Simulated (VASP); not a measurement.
# LaBiS2O: the band gap up a ladder of functionals, part 5 of 6

Aim: the band gap of LaBiS2O at many levels of theory on one cell, with the cost of each. The start is a computed cell from the Materials Project.

VASP 6.6.1, plane waves and PAW; the level of theory is named at each step.

So far, least gap on mesh and path (eV): step 2 (bands, level LDA, k 4×4×1) 0.811; step 3 (bands, level PBEsol, k 4×4×1) 0.851; step 4 (bands, level r2SCAN, k 4×4×1) 1.13; step 6 (bands, level BLYP, k 4×4×1) 0.945; step 7 (bands, level TPSS, k 4×4×1) 0.972.

## 9. Bands with HSE06, k 4×4×1

This step: HSE06; plane waves and PAW (La, Bi_d, S, O) (VASP 6.6.1).

HSE06 mixes in a quarter of exact exchange at short range, at far higher cost; in semiconductors this cures much of the gap error, while metals seldom gain.

Input file INCAR:

```
SYSTEM = LaBiS2O
PREC = Accurate
ENCUT = 520
EDIFF = 1E-06
NELM = 100
ISMEAR = 0
SIGMA = 0.02
LREAL = .FALSE.
ALGO = Normal
LHFCALC = .TRUE.
AEXX = 0.25
GGA = PE
HFSCREEN = 0.2
LASPH = .TRUE.
NBANDS = 54
PRECFOCK = Fast
LORBIT = 11
LWAVE = .FALSE.
LCHARG = .FALSE.
KPAR = 2
```

Input file POSCAR:

```
LaBiS2O
1.0
    4.0554970000      0.0000000000      0.0000000000
    0.0000000000      4.0554970000      0.0000000000
    0.0000000000      0.0000000000     14.1732650000
La Bi S O
2 2 4 2
Direct
    0.5000000000      0.0000000000      0.5877420000
    0.0000000000      0.5000000000      0.4122580000
    0.0000000000      0.5000000000      0.8677750000
    0.5000000000      0.0000000000      0.1322250000
    0.5000000000      0.0000000000      0.8900200000
    0.0000000000      0.5000000000      0.1099800000
    0.0000000000      0.5000000000      0.6902010000
    0.5000000000      0.0000000000      0.3097990000
    0.0000000000      0.0000000000      0.5000000000
    0.5000000000      0.5000000000      0.5000000000
```

Input file KPOINTS:

```
Automatic mesh
0
Gamma
4 4 1
0 0 0
```

Input file KPOINTS_OPT:

```
Line mode
6
Line-mode
Reciprocal
  0.00000000   0.00000000   0.00000000 GAMMA
  0.00000000   0.50000000   0.00000000 X

  0.00000000   0.50000000   0.00000000 X
  0.50000000   0.50000000   0.00000000 M

  0.50000000   0.50000000   0.00000000 M
  0.00000000   0.00000000   0.00000000 GAMMA

  0.00000000   0.00000000   0.00000000 GAMMA
  0.00000000   0.00000000   0.50000000 Z

  0.00000000   0.00000000   0.50000000 Z
  0.00000000   0.50000000   0.50000000 R

  0.00000000   0.50000000   0.50000000 R
  0.50000000   0.50000000   0.50000000 A

  0.50000000   0.50000000   0.50000000 A
  0.00000000   0.00000000   0.50000000 Z

  0.00000000   0.50000000   0.00000000 X
  0.00000000   0.50000000   0.50000000 R

  0.50000000   0.50000000   0.00000000 M
  0.50000000   0.50000000   0.50000000 A
```

PAW data sets: La, Bi_d, S and O (PBE family, release 64).

The run starts from files that an earlier step left in the folder.

On the command line:

```console
mpirun -np 8 vasp_std
```

The program printed:

```text
[banner, memory and clock lines left out]
running    8 mpi-ranks, on    1 nodes
[...]
|                                                                             |
|           W    W    AA    RRRRR   N    N  II  N    N   GGGG   !!!           |
|           W    W   A  A   R    R  NN   N  II  NN   N  G    G  !!!           |
|           W    W  A    A  R    R  N N  N  II  N N  N  G       !!!           |
|           W WW W  AAAAAA  RRRRR   N  N N  II  N  N N  G  GGG   !            |
|           WW  WW  A    A  R   R   N   NN  II  N   NN  G    G                |
|           W    W  A    A  R    R  N    N  II  N    N   GGGG   !!!           |
|                                                                             |
|     For optimal performance we recommend to set                             |
|       NCORE = 2 up to number-of-cores-per-socket                            |
|     NCORE specifies how many cores store one orbital (NPAR=cpu/NCORE).      |
|     This setting can greatly improve the performance of VASP for DFT.       |
[...]
DAV:  12    -0.726146719367E+02   -0.14809E-05   -0.64338E-07   512   0.101E-02    0.678E-03
DAV:  13    -0.726146727465E+02   -0.80986E-06   -0.55070E-07   504   0.898E-03
   1 F= -.72614673E+02 E0= -.72614673E+02  d E =-.320611E-39
 Start KPOINTS_OPT (optional k-point list driver)
k-point batch [1-6\54]
       N       E                     dE             ncg
DAV:   1     0.384786946736E+04   -0.20946E+04      704
DAV:   2    -0.207405160535E+04   -0.59219E+04      704
DAV:   3    -0.373783234444E+04   -0.16638E+04      888
DAV:   4    -0.411458117257E+04   -0.37675E+03     1184
[...]
DAV:  12    -0.415723989396E+04   -0.19744E-04     1192
DAV:  13    -0.415723989685E+04   -0.28961E-05      864
DAV:  14    -0.415723989708E+04   -0.22797E-06      544
[...]
k-point batch [49-54\54]
       N       E                     dE             ncg
DAV:   1     0.350122658799E+04   -0.14364E+05      680
DAV:   2    -0.221100309893E+04   -0.57122E+04      672
DAV:   3    -0.388322781069E+04   -0.16722E+04      920
DAV:   4    -0.425456956447E+04   -0.37134E+03     1152
[...]
DAV:  12    -0.427965188688E+04   -0.19122E-04     1128
DAV:  13    -0.427965188974E+04   -0.28645E-05      808
DAV:  14    -0.427965189018E+04   -0.43895E-06      696
```

Run time: 54 min. Hardware: 8 MPI ranks of Intel Xeon Platinum 8375C at 2.90GHz (Ice Lake), shared host; peak memory 3.8 GiB; 7.2 h of CPU time.

OUTCAR, selected parts (step 9):

```text
 POSITION                                       TOTAL-FORCE (eV/Angst)
 -----------------------------------------------------------------------------------
      2.02775      0.00000      8.33022        -0.000000      0.000000     -0.234576
      0.00000      2.02775      5.84304        -0.000000     -0.000000      0.234576
      0.00000      2.02775     12.29921        -0.000000     -0.000000     -0.348280
      2.02775      0.00000      1.87406        -0.000000     -0.000000      0.348280
      2.02775      0.00000     12.61449         0.000000     -0.000000      0.026397
      0.00000      2.02775      1.55878        -0.000000     -0.000000     -0.026397
      0.00000      2.02775      9.78240        -0.000000      0.000000      0.406020
      2.02775      0.00000      4.39086        -0.000000      0.000000     -0.406020
      0.00000      0.00000      7.08663        -0.000000     -0.000000     -0.000000
      2.02775      2.02775      7.08663        -0.000000     -0.000000     -0.000000
 -----------------------------------------------------------------------------------
    total drift:                                0.000028      0.000010      0.000008

  FREE ENERGIE OF THE ION-ELECTRON SYSTEM (eV)
  ---------------------------------------------------
  free  energy   TOTEN  =       -72.6146727465 eV

  energy  without entropy=      -72.6146727465  energy(sigma->0) =      -72.61467275

[... 1 part as in an earlier step ...]

[... 2 further parts left out ...]
[key lines of the parts left out:]
E-fermi :   4.8655
```

The k-mesh is coarse for exact exchange; levels may shift by about 0.1 eV on a finer one.

Electronic bands along the path, in eV, zero at the valence-band top; v1 is the highest filled band, c1 the lowest empty one:

| point | v4 | v3 | v2 | v1 | c1 | c2 | c3 | c4 |
| --- | --- | --- | --- | --- | --- | --- | --- | --- |
| Γ | -0.74 | -0.74 | -0.37 | -0.37 | 4.53 | 4.56 | 4.58 | 5.37 |
| 0.40 of the way | -0.88 | -0.87 | -0.54 | -0.49 | 3.60 | 4.09 | 4.11 | 4.31 |
| X | -1.05 | -1.05 | 0.00 | 0.00 | 1.37 | 1.37 | 2.00 | 2.00 |
| 0.40 of the way | -1.29 | -1.29 | -0.88 | -0.88 | 3.31 | 3.31 | 3.95 | 3.95 |
| M | -1.63 | -1.63 | -1.13 | -1.13 | 4.56 | 4.56 | 5.29 | 5.29 |
| 0.40 of the way | -1.41 | -1.06 | -0.86 | -0.73 | 3.02 | 3.33 | 4.30 | 4.43 |
| Γ | -0.74 | -0.74 | -0.37 | -0.37 | 4.53 | 4.56 | 4.58 | 5.37 |
| 0.40 of the way | -0.73 | -0.73 | -0.37 | -0.37 | 4.46 | 4.54 | 4.58 | 5.20 |
| Z | -0.72 | -0.59 | -0.38 | -0.38 | 4.37 | 4.40 | 4.61 | 5.06 |
| 0.40 of the way | -0.85 | -0.73 | -0.71 | -0.50 | 3.69 | 4.04 | 4.07 | 4.26 |
| R | -1.07 | -1.07 | -0.01 | -0.01 | 1.38 | 1.38 | 2.00 | 2.00 |
| 0.40 of the way | -1.10 | -1.10 | -0.94 | -0.94 | 3.27 | 3.27 | 3.95 | 3.95 |
| A | -1.63 | -1.63 | -1.22 | -1.22 | 4.50 | 4.50 | 5.29 | 5.29 |
| 0.60 of the way | -0.92 | -0.80 | -0.65 | -0.40 | 2.10 | 2.21 | 4.27 | 4.44 |
| Z | -0.72 | -0.59 | -0.38 | -0.38 | 4.37 | 4.40 | 4.61 | 5.06 |
| jump to X | -1.05 | -1.05 | 0.00 | 0.00 | 1.37 | 1.37 | 2.00 | 2.00 |
| 0.60 of the way | -1.07 | -1.07 | -0.01 | -0.01 | 1.38 | 1.38 | 2.00 | 2.00 |
| R | -1.07 | -1.07 | -0.01 | -0.01 | 1.38 | 1.38 | 2.00 | 2.00 |
| jump to M | -1.63 | -1.63 | -1.13 | -1.13 | 4.56 | 4.56 | 5.29 | 5.29 |
| 0.60 of the way | -1.63 | -1.63 | -1.19 | -1.19 | 4.52 | 4.52 | 5.29 | 5.29 |
| A | -1.63 | -1.63 | -1.22 | -1.22 | 4.50 | 4.50 | 5.29 | 5.29 |

Of the projections kept (La, Bi, S, O), the largest for each band there; the rest of the weight can lie on other orbitals:

| point | v4 | v3 | v2 | v1 | c1 | c2 | c3 | c4 |
| --- | --- | --- | --- | --- | --- | --- | --- | --- |
| Γ | S 0.91 | S 0.91 | S 0.67 | S 0.67 | Bi 0.53 | La 0.90 | Bi 0.45 | La 0.54 |
| X | S 0.68 | S 0.68 | S 0.65 | S 0.65 | Bi 0.70 | Bi 0.70 | Bi 0.90 | Bi 0.90 |
| M | O 0.83 | O 0.83 | S 0.75 | S 0.75 | Bi 0.56 | Bi 0.56 | Bi 0.55 | Bi 0.55 |
| Γ | S 0.91 | S 0.91 | S 0.67 | S 0.67 | Bi 0.53 | La 0.90 | Bi 0.45 | La 0.54 |
| Z | S 0.91 | S 0.65 | S 0.66 | S 0.66 | Bi 0.60 | Bi 0.39 | La 0.94 | Bi 0.50 |
| R | S 0.65 | S 0.65 | S 0.65 | S 0.65 | Bi 0.70 | Bi 0.70 | Bi 0.89 | Bi 0.89 |

The gap is 1.37 eV, direct at X. Against LDA that is +0.56 eV; this run took 16 times the core time, on fewer points of the path.

## 10. Bands with PBEsol + SOC

This step: PBEsol, spin-orbit coupling; plane waves and PAW (La, Bi_d, S, O) (VASP 6.6.1).

Spin-orbit coupling needs spinors and the noncollinear program, where each band holds one electron.

Input file INCAR:

```
SYSTEM = LaBiS2O
PREC = Accurate
ENCUT = 520
EDIFF = 1E-06
NELM = 100
ISMEAR = 0
SIGMA = 0.02
LREAL = .FALSE.
ALGO = Normal
GGA = PS
LNONCOLLINEAR = .TRUE.
MAGMOM = 0 0 0 0 0 0 0 0 0 0 0 0 0 0 0 0 0 0 0 0 0 0 0 0 0 0 0 0 0 0
NBANDS = 108
GGA_COMPAT = .FALSE.
LASPH = .TRUE.
LSORBIT = .TRUE.
LMAXMIX = 6
LORBIT = 11
LWAVE = .FALSE.
LCHARG = .FALSE.
KPAR = 4
NCORE = 2
```

POSCAR is that of step 9.

Input file KPOINTS:

```
Automatic mesh
0
Gamma
5 5 2
0 0 0
```

Changes to KPOINTS_OPT since step 9:

```diff
@@ -1,3 +1,3 @@
 Line mode
-6
+12
 Line-mode
```

On the command line:

```console
mpirun -np 8 vasp_ncl
```

The program printed:

```text
[banner, memory and clock lines left out]
running    8 mpi-ranks, on    1 nodes
[...]
[... a notice as in an earlier step ...]

 LDA part: xc-table for (Slater+PW92), standard interpolation
 POSCAR, INCAR and KPOINTS ok, starting setup
[...]
entering main loop
       N       E                     dE             d eps       ncg     rms          rms(c)
DAV:   1     0.118726117517E+04    0.11873E+04   -0.35466E+04  2692   0.216E+03
DAV:   2     0.324260575430E+03   -0.86300E+03   -0.80054E+03  2696   0.550E+02
DAV:   3     0.203111972407E+02   -0.30395E+03   -0.28734E+03  3232   0.292E+02
DAV:   4    -0.599895522972E+02   -0.80301E+02   -0.74661E+02  4156   0.129E+02
[...]
DAV:  18    -0.669591300193E+02   -0.51390E-05   -0.26378E-05  4416   0.272E-02    0.726E-03
DAV:  19    -0.669591315136E+02   -0.14943E-05   -0.18136E-05  3984   0.211E-02    0.270E-03
DAV:  20    -0.669591321539E+02   -0.64031E-06   -0.61522E-06  3728   0.149E-02
   1 F= -.66959132E+02 E0= -.66959132E+02  d E =-.117782E-32  mag=     0.0000    -0.0000    -0.0000
 Start KPOINTS_OPT (optional k-point list driver)
k-point batch [1-12\108]
       N       E                     dE             ncg
DAV:   1     0.829134263662E+04   -0.28072E+04     2672
DAV:   2    -0.221331493158E+04   -0.10505E+05     2776
DAV:   3    -0.568522037748E+04   -0.34719E+04     3224
DAV:   4    -0.659418301652E+04   -0.90896E+03     4192
[...]
DAV:  17    -0.674993438845E+04   -0.37565E-05     2304
DAV:  18    -0.674993438954E+04   -0.10890E-05     2120
DAV:  19    -0.674993438990E+04   -0.35938E-06     2016
[...]
k-point batch [97-108\108]
       N       E                     dE             ncg
DAV:   1     0.759044555453E+04   -0.28287E+05     2636
DAV:   2    -0.262907280539E+04   -0.10220E+05     2712
DAV:   3    -0.593133760369E+04   -0.33023E+04     3232
DAV:   4    -0.683185546388E+04   -0.90052E+03     4072
[...]
DAV:  16    -0.696526563965E+04   -0.78384E-05     2304
DAV:  17    -0.696526564189E+04   -0.22357E-05     2304
DAV:  18    -0.696526564257E+04   -0.68225E-06     2304
```

Wall time 19 min (8 MPI ranks); peak memory 6.3 GiB; 2.5 h of CPU time.

Parts of OUTCAR (step 10):

```text
  Total       -4.4358798     -4.4358798     -3.7237505      0.0000000      0.0000000      0.0000000
  in kB      -30.4882344    -30.4882344    -25.5937006      0.0000000      0.0000000      0.0000000
  external PRESSURE =     -28.8567231 kB  Pullay stress =       0.0000000 kB

 POSITION                                       TOTAL-FORCE (eV/Angst)
 -----------------------------------------------------------------------------------
      2.02775      0.00000      8.33022        -0.000000      0.000000     -0.135540
      0.00000      2.02775      5.84304        -0.000000      0.000000      0.135540
      0.00000      2.02775     12.29921        -0.000000      0.000000     -0.064647
      2.02775      0.00000      1.87406        -0.000000      0.000000      0.064647
      2.02775      0.00000     12.61449        -0.000000      0.000000      0.029067
      0.00000      2.02775      1.55878         0.000000      0.000000     -0.029067
      0.00000      2.02775      9.78240        -0.000000      0.000000     -0.033965
      2.02775      0.00000      4.39086        -0.000000     -0.000000      0.033965
      0.00000      0.00000      7.08663        -0.000000     -0.000000      0.000000
      2.02775      2.02775      7.08663        -0.000000      0.000000      0.000000
 -----------------------------------------------------------------------------------
    total drift:                                0.000000     -0.000000      0.000000

  FREE ENERGIE OF THE ION-ELECTRON SYSTEM (eV)
  ---------------------------------------------------
  free  energy   TOTEN  =       -66.9591321539 eV

  energy  without entropy=      -66.9591321539  energy(sigma->0) =      -66.95913215

 magnetization (x)
# of ion       s       p       d       f       tot
--------------------------------------------------
    1        0.000  -0.000   0.000   0.000  -0.000
    2        0.000  -0.000   0.000   0.000  -0.000
    3        0.000   0.000  -0.000   0.000   0.000
    4       -0.000   0.000   0.000   0.000   0.000
    5        0.000  -0.000   0.000   0.000  -0.000
    6        0.000  -0.000   0.000   0.000  -0.000
    7        0.000   0.000   0.000   0.000   0.000
    8        0.000  -0.000   0.000   0.000  -0.000
    9        0.000  -0.000   0.000   0.000  -0.000
   10        0.000   0.000   0.000   0.000   0.000
--------------------------------------------------
tot         -0.000   0.000   0.000   0.000   0.000

 magnetization (y)
# of ion       s       p       d       f       tot
--------------------------------------------------
    1       -0.000   0.000  -0.000  -0.000  -0.000
    2       -0.000   0.000  -0.000   0.000  -0.000
    3        0.000   0.000   0.000   0.000   0.000
    4        0.000   0.000   0.000   0.000   0.000
    5       -0.000   0.000   0.000   0.000  -0.000
    6        0.000   0.000   0.000   0.000   0.000
    7       -0.000  -0.000   0.000   0.000  -0.000
    8        0.000  -0.000   0.000   0.000  -0.000
    9       -0.000  -0.000   0.000   0.000  -0.000
   10        0.000   0.000   0.000   0.000   0.000
--------------------------------------------------
tot         -0.000  -0.000  -0.000   0.000  -0.000

 magnetization (z)
# of ion       s       p       d       f       tot
--------------------------------------------------
    1        0.000   0.000  -0.000   0.000  -0.000
    2        0.000   0.000  -0.000   0.000  -0.000
    3        0.000   0.000   0.000   0.000   0.000
    4        0.000   0.000   0.000   0.000   0.000
    5        0.000   0.000   0.000   0.000   0.000
    6        0.000   0.000   0.000   0.000   0.000
    7       -0.000  -0.000   0.000   0.000  -0.000
    8       -0.000  -0.000   0.000   0.000  -0.000
    9       -0.000   0.000   0.000   0.000  -0.000
   10        0.000  -0.000   0.000   0.000  -0.000
--------------------------------------------------
tot         -0.000  -0.000  -0.000   0.000  -0.000

[... 1 part as in an earlier step ...]

[... 2 further parts left out ...]
[key lines of the parts left out:]
E-fermi :   5.0752
```

VASP adds spin-orbit coupling inside the spheres on scalar-relativistic partial waves, which describe the 6p1/2 states imperfectly, so such gaps can be off by a tenth of an eV or more.

[end of part 5 of 6]

[Lines on the potential files, build, host, timing and source positions are cut from VASP's logs without a mark.]

[Logs are printed without paths, hosts, clocks, repeated set-up lines and the standing remarks that a program may print on its own settings, such as how far it seeks lower states.]

[Hosts, paths, dates, database ids (printed as entryN), source tags and the programs' standing remarks are cut or masked in the printed files.]

[A measured line is paired with the nearest computed mode of its activity, which favours agreement.]

[In band tables of VASP the shares of atoms and orbitals are scaled to a sum of 1 inside the atoms' spheres.]
